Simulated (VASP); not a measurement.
MgPd:

```
Pd Mg
1.0
     3.20158    0.00000    0.00000
     0.00000    3.20158    0.00000
     0.00000    0.00000    3.20158
Pd Mg
1 1
Direct
  0.50000 0.50000 0.50000
  0.00000 0.00000 0.00000
```

The cell isn't the ideal one: volume scaled by 1.04.

| Item | Value |
| --- | --- |
| Program | VASP 6.6.1 |
| Task | relaxation of cell and atoms |
| Functional | optB86b-vdW |
| Potentials or basis | VASP PAW PBE potentials, release 64 (Pd, Mg) |
| Cutoff | 600 eV |
| k mesh | 8 × 8 × 8 |
| Occupations | gaussian, width 0.05 eV |
| Spin | no spin polarisation |

At the start: pressure -3.7 GPa; volume 16.41 Å³/atom.

Q: How do energy, volume and symmetry change on relaxing?

A: Over 3 steps the energy falls by 7.7 meV/atom and the volume is 15.77 Å³/atom (-3.9 %); space group Pm-3m (No. 221, to 0.05 Å).

Step by step:
| step | energy change (eV) | largest force (eV/Å) | pressure (GPa) | volume (Å³) |
| --- | --- | --- | --- | --- |
| 1 | 0.0000 | 0.0000 | -3.70 | 32.82 |
| 2 | -0.0130 | 0.0000 | 1.62 | 31.05 |
| 3 | -0.0155 | 0.0000 | 0.03 | 31.53 |

Final structure:
```yaml
crystal:
  lattice:
    - [3.15923, 0.00000, 0.00000]
    - [0.00000, 3.15923, 0.00000]
    - [0.00000, 0.00000, 3.15923]
  atoms:
    - { symbol: Pd, position: [0.50000, 0.50000, 0.50000] }
    - { symbol: Mg, position: [0.00000, 0.00000, 0.00000] }
```

Caveat: the PAW data sets were made with another functional, which shifts forces and pressure a little.

Time and hardware: the optB86b-vdW cell relaxation behind this (2 atoms in its input) took 55 s of wall time on one MPI rank of AMD EPYC 9R45 (Zen 5). The command was `mpirun -np 1 vasp_std > vasp.out`. The host was shared, so the time is rough.
